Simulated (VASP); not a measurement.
Input of a VASP 6.6.1 run:

INCAR

```
SYSTEM = PrIn
  PREC = Accurate
  ENCUT = 520
  EDIFF = 1E-7
  ISMEAR = -1
  SIGMA = 0.05
  LREAL = .False.
  LASPH = .True.
  NELM = 120
  ALGO = Normal
  ISIF = 2
  LWAVE = .False.
  LCHARG = .False.
  ISPIN = 2
  MAGMOM = 2 0
  LORBIT = 11
  LMAXMIX = 6
  GGA = PE
  NBANDS = 24
```

Contents of KPOINTS:

```
Automatic mesh
0
Gamma
  7 7 7
  0 0 0
```

Contents of POSCAR:

```
PrIn
1.0
    3.8987302700      0.0000000000      0.0000000000
    0.0000000000      3.8987302700      0.0000000000
    0.0000000000      0.0000000000      3.8987302700
Pr In
1 1
Direct
    0.5043160000      0.5008440000      0.4981550000
    0.0012810000      0.0017820000      0.0027340000
```

Potentials or basis: VASP PAW PBE potentials, release 64 (Pr, In_d).

Launch:

```sh
$ cat potpaw_PBE.64/Pr/POTCAR potpaw_PBE.64/In_d/POTCAR > POTCAR
$ mpirun -np 1 vasp_std > vasp.out
```

(1) Predict the site moments.

(2) Predict the pressure.

(3) Estimate the largest force.

(4) What does it give for the net moment?

Results:

(1) Pr +2.21; In +0.03 μB.

(2) 0.1 GPa.

(3) 0.059 eV/Å.

(4) 2.74 μB per cell.

Caveat: the magnetic or orbital state may not be the lowest.

Run time: the PBE single point behind this (2 atoms in its input) took 10 min on one MPI rank of Intel Xeon Platinum 8559C (Emerald Rapids). The host was shared with other jobs.
